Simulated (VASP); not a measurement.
# Li2MnF5 (C2/c) in VASP: electric field gradients with PBEsol+U

Aim: the electric field gradients of Li2MnF5 with PBEsol+U.

Program: VASP 6.6.1. These are calculated values, not measurements. Logs are shortened: lines on timing, memory, paths and dates and some standing lists are left out, and cuts for length are marked.

## (1) The cell of the first run

The structure is monoclinic, space group C2/c (No. 15). The conventional cell has a = 10.016 Å, b = 4.948 Å, c = 7.408 Å, α = 90.00°, β = 112.19°, γ = 90.00°. Within 2.5 Å of Mn (site symmetry -1) lie 6 F at 1.86 to 2.14 Å. F (site symmetry 1) has 1 Mn at 1.86 Å and 3 Li at 2.00 to 2.35 Å and 10 F at 2.59 to 3.00 Å within 3.0 Å. Within 2.7 Å of F (site symmetry 1) lie 1 Mn at 1.87 Å and 2 Li at 1.89 to 1.94 Å and 2 F at 2.59 to 2.67 Å. F (site symmetry 2) has 2 Li at 2.00 Å and 2 Mn at 2.14 Å and 12 F at 2.68 to 3.08 Å within 3.1 Å. Within 2.5 Å of Li (site symmetry 1) lie 6 F at 1.89 to 2.35 Å.

## (2) Electric field gradients, PBEsol+U, collinear spin, ferromagnetic start

The input, INCAR:

```
ALGO = Normal
EDIFF = 1E-8
ENCUT = 520
GGA = PS
ISIF = 2
ISMEAR = -1
ISPIN = 2
KPAR = 4
LASPH = True
LCHARG = False
LDAU = True
LDAUJ = 0 0 0
LDAUL = 2 -1 -1
LDAUPRINT = 1
LDAUTYPE = 2
LDAUU = 5 0 0
LEFG = True
LMAXMIX = 4
LORBIT = 11
LREAL = Auto
LWAVE = False
MAGMOM = 3.3 3.3 0 0 0 0 0 0 0 0 0 0 0 0 0 0
NBANDS = 72
NELM = 150
PREC = Accurate
SIGMA = 0.02
```

The input, KPOINTS:

```
k-points
0
Gamma
  6 6 4
```

The input, POSCAR:

```
Li2MnF5
1.0
    5.0080000000     -2.4740000000      0.0000000000
    5.0080000000      2.4740000000      0.0000000000
   -2.7978474111      0.0000000000      6.8593377132
Mn F Li
2 10 4
Direct
    0.0000000000      0.0000000000      0.5000000000
    0.0000000000      0.0000000000      0.0000000000
    0.3971406107      0.7763435187      0.4548777422
    0.2236564813      0.6028593893      0.0451222578
    0.6028593893      0.2236564813      0.5451222578
    0.7763435187      0.3971406107      0.9548777422
    0.0266708873      0.3306211684      0.6477016116
    0.6693788316      0.9733291127      0.8522983884
    0.9733291127      0.6693788316      0.3522983884
    0.3306211684      0.0266708873      0.1477016116
    0.2170855722      0.7829144278      0.7500000000
    0.7829144278      0.2170855722      0.2500000000
    0.6459686674      0.6279987337      0.7471021516
    0.3720012663      0.3540313326      0.7528978484
    0.3540313326      0.3720012663      0.2528978484
    0.6279987337      0.6459686674      0.2471021516
```

Potentials or basis: VASP PAW PBE potentials, release 64 (Mn_pv, F, Li_sv).

Launch:

```console
$ cat potpaw_PBE.64/Mn_pv/POTCAR potpaw_PBE.64/F/POTCAR potpaw_PBE.64/Li_sv/POTCAR > POTCAR
$ mpirun -np 4 vasp_std > vasp.out
```

OUTCAR:

```text
EDIFF = 1E-8
   ENCUT = 520
   GGA = PS
   ISIF = 2
   ISMEAR = -1
   ISPIN = 2
   LASPH = True
   LORBIT = 11
   LREAL = Auto
   NELM = 150
   PREC = Accurate

 ion  position               nearest neighbor table
   1  0.000  0.000  0.500-   3 1.86   5 1.86   7 1.87   9 1.87  11 2.14  12 2.14
   2  0.000  0.000  0.000-   4 1.86   6 1.86   8 1.87  10 1.87  11 2.14  12 2.14
   3  0.397  0.776  0.455-   1 1.86  16 2.00  13 2.25
   4  0.224  0.603  0.045-   2 1.86  15 2.00  14 2.25
   5  0.603  0.224  0.545-   1 1.86  14 2.00  15 2.25
   6  0.776  0.397  0.955-   2 1.86  13 2.00  16 2.25
   7  0.027  0.331  0.648-   1 1.87  14 1.89  13 1.94
   8  0.669  0.973  0.852-   2 1.87  13 1.89  14 1.94
   9  0.973  0.669  0.352-   1 1.87  16 1.89  15 1.94
  10  0.331  0.027  0.148-   2 1.87  15 1.89  16 1.94
  11  0.217  0.783  0.750-  13 2.00  14 2.00   1 2.14   2 2.14
  12  0.783  0.217  0.250-  15 2.00  16 2.00   1 2.14   2 2.14
  13  0.646  0.628  0.747-   8 1.89   7 1.94  11 2.00   6 2.00   3 2.25
  14  0.372  0.354  0.753-   7 1.89   8 1.94  11 2.00   5 2.00   4 2.25
  15  0.354  0.372  0.253-  10 1.89   9 1.94  12 2.00   4 2.00   5 2.25
  16  0.628  0.646  0.247-   9 1.89  10 1.94  12 2.00   3 2.00   6 2.25

  LATTYP: Found a base centered monoclinic cell.
 ALAT       =    10.0160000000
 B/A-ratio  =     0.4940095847
 C/A-ratio  =     0.7396166134
 COS(beta)  =    -0.3776791862

  Lattice vectors:

 A1 = (   5.0080000000,  -2.4740000000,   0.0000000000)
 A2 = (   5.0080000000,   2.4740000000,   0.0000000000)
 A3 = (  -2.7978474111,   0.0000000000,   6.8593377132)

Analysis of symmetry for initial positions (statically):
=====================================================================
 Subroutine PRICEL returns:
 Original cell was already a primitive cell.

 Routine SETGRP: Setting up the symmetry group for a
 base centered monoclinic supercell.

 Subroutine GETGRP returns: Found  4 space group operations
 (whereof  2 operations were pure point group operations)
 out of a pool of  4 trial point group operations.

The static configuration has the point symmetry S_2 .
 The point group associated with its full space group is C_2h.

Analysis of symmetry for dynamics (positions and initial velocities):
[... 3619 lines left out ...]
    -2.797847411  0.000000000  6.859337713     0.000000000  0.000000000  0.145786669

 POSITION                                       TOTAL-FORCE (eV/Angst)
 -----------------------------------------------------------------------------------
     -1.39892      0.00000      3.42967        -0.000000     -0.000000      0.000000
      0.00000      0.00000      0.00000        -0.000000     -0.000000      0.000000
      4.60413      0.93815      3.12016         0.113263     -0.181000     -0.040516
      4.01295      0.93815      0.30951        -0.113263     -0.181000      0.040516
      2.61402     -0.93815      3.73918        -0.113263      0.181000      0.040516
      3.20521     -0.93815      6.54983         0.113263      0.181000     -0.040516
[... 8 lines left out ...]
      2.92840      0.04446      1.73471         0.024983     -0.015662      0.015215
      5.68867      0.04446      1.69496        -0.024983     -0.015662     -0.015215
 -----------------------------------------------------------------------------------
    total drift:                                0.000000      0.000000     -0.000000

  FREE ENERGIE OF THE ION-ELECTRON SYSTEM (eV)
  ---------------------------------------------------
  free  energy   TOTEN  =       -85.7663671298 eV

  energy  without entropy=      -85.7663671298  energy(sigma->0) =      -85.76636713

 Electric field gradients (V/A^2)
---------------------------------------------------------------------
 ion       V_xx      V_yy      V_zz      V_xy      V_xz      V_yz
---------------------------------------------------------------------
   1      17.960     1.854   -19.813   -13.286    16.714    24.095
   2      17.960     1.854   -19.813    13.286    16.714   -24.095
   3     -17.723    49.353   -31.631   -70.576   -16.434    20.146
   4     -17.723    49.353   -31.631    70.576   -16.434   -20.146
   5     -17.723    49.353   -31.631   -70.576   -16.434    20.146
   6     -17.723    49.353   -31.631    70.576   -16.434   -20.146
[... 8 lines left out ...]
  15      -0.060    -0.118     0.177     0.250     0.174    -0.067
  16      -0.060    -0.118     0.177    -0.250     0.174     0.067
---------------------------------------------------------------------

 Electric field gradients after diagonalization (V/A^2)
 (convention: |V_zz| > |V_xx| > |V_yy|)
----------------------------------------------------------------------
 ion       V_xx      V_yy      V_zz     asymmetry (V_yy - V_xx)/ V_zz
----------------------------------------------------------------------
   1      25.846    16.989   -42.835       0.207
   2      25.846    16.989   -42.835       0.207
   3     -62.690   -36.365    99.055       0.266
   4     -62.690   -36.365    99.055       0.266
   5     -62.690   -36.365    99.055       0.266
   6     -62.690   -36.365    99.055       0.266
[... 8 lines left out ...]
  15       0.282     0.107    -0.389       0.451
  16       0.282     0.107    -0.389       0.451
----------------------------------------------------------------------

           NMR quadrupolar parameters

 Cq : quadrupolar parameter    Cq=e*Q*V_zz/h
 eta: asymmetry parameters     (V_yy - V_xx)/ V_zz
 Q  : nuclear electric quadrupole moment in mb (millibarn)
----------------------------------------------------------------------
 ion       Cq(MHz)       eta       Q (mb)
----------------------------------------------------------------------
   1      -0.104       0.207       1.000
   2      -0.104       0.207       1.000
   3       0.240       0.266       1.000
   4       0.240       0.266       1.000
   5       0.240       0.266       1.000
   6       0.240       0.266       1.000
[... 8 lines left out ...]
  15      -0.001       0.451       1.000
  16      -0.001       0.451       1.000
----------------------------------------------------------------------

 total charge

# of ion       s       p       d       tot
------------------------------------------
    1        0.285   6.337   4.773  11.395
    2        0.285   6.337   4.773  11.395
    3        1.734   4.363   0.000   6.097
    4        1.734   4.363   0.000   6.097
    5        1.734   4.363   0.000   6.097
    6        1.734   4.363   0.000   6.097
[... 8 lines left out ...]
   15        2.013   0.046   0.000   2.059
   16        2.013   0.046   0.000   2.059
--------------------------------------------------
tot         25.952  56.570   9.546  92.068

 magnetization (x)

# of ion       s       p       d       tot
------------------------------------------
    1        0.026   0.027   3.798   3.852
    2        0.026   0.027   3.798   3.852
    3        0.000  -0.005   0.000  -0.005
    4        0.000  -0.005   0.000  -0.005
    5        0.000  -0.005   0.000  -0.005
    6        0.000  -0.005   0.000  -0.005
[... 8 lines left out ...]
   15        0.000   0.000   0.000   0.001
   16        0.000   0.000   0.000   0.001
--------------------------------------------------
tot          0.065   0.144   7.596   7.805
```

It took 6 min on 4 MPI ranks of Intel Xeon 6975P-C (Granite Rapids), shared host; peak memory 0.86 GiB.

What came out:

```
Free energy                                           : -85.7664 eV
Largest force                                         : 0.217 eV/Å
Band gap on the k mesh                                : 2.28 eV
Net moment                                            : 8.00 μB per cell
Site moments                                          : Mn +3.85; F -0.01, +0.07 (each value once); Li +0.00 μB
Largest electric field gradient by atom               : Mn -42.8; F +99.1, +96.9, -38.3 (each value once); Li -0.4 V/Å²
Valence electrons inside the program's atomic spheres : Mn 11.39; F 6.10, 6.11 (each value once); Li 2.06
```

Forces in eV/Å, atoms in the order of the input:
```
Mn   0.000  0.000  0.000
Mn   0.000  0.000  0.000
F    0.113 -0.181 -0.041
F   -0.113 -0.181  0.041
F   -0.113  0.181  0.041
F    0.113  0.181 -0.041
F    0.125  0.062  0.094
F   -0.125  0.062 -0.094
F   -0.125 -0.062 -0.094
F    0.125 -0.062  0.094
F    0.000  0.076  0.000
F    0.000 -0.076  0.000
Li  -0.025  0.016 -0.015
Li   0.025  0.016  0.015
Li   0.025 -0.016  0.015
Li  -0.025 -0.016 -0.015
```

Electric field gradients, principal values (V/Å²):
| atom | least | middle | greatest (by size) |
| --- | --- | --- | --- |
| 1 Mn | 16.989 | 25.846 | -42.835 |
| 2 Mn | 16.989 | 25.846 | -42.835 |
| 3 F | -36.365 | -62.690 | 99.055 |
| 4 F | -36.365 | -62.690 | 99.055 |
| 5 F | -36.365 | -62.690 | 99.055 |
| 6 F | -36.365 | -62.690 | 99.055 |
| 7 F | -33.561 | -63.388 | 96.948 |
| 8 F | -33.561 | -63.388 | 96.948 |
| 9 F | -33.561 | -63.388 | 96.948 |
| 10 F | -33.561 | -63.388 | 96.948 |
| 11 F | 4.250 | 34.032 | -38.282 |
| 12 F | 4.250 | 34.032 | -38.282 |
| 13 Li | 0.107 | 0.282 | -0.389 |
| 14 Li | 0.107 | 0.282 | -0.389 |
| 15 Li | 0.107 | 0.282 | -0.389 |
| 16 Li | 0.107 | 0.282 | -0.389 |

Eigenvalues of the final occupation matrices:
```
    site  spin  trace               eigenvalues
site 1 d     1   4.30  0.39 0.97 0.97 0.98 1.00
site 1 d     2   0.50  0.04 0.04 0.06 0.12 0.24
site 2 d     1   4.30  0.39 0.97 0.97 0.98 1.00
site 2 d     2   0.50  0.04 0.04 0.06 0.12 0.24
```

Caveat: without QUAD_EFG the Cq values of the log hold for a quadrupole moment of 1 mb, not for the nuclei; the PAW data sets were made with another functional, which shifts forces and pressure a little; only a ferromagnetic start was run, and an antiferromagnetic order may lie lower in energy. A k mesh can miss the band edges.
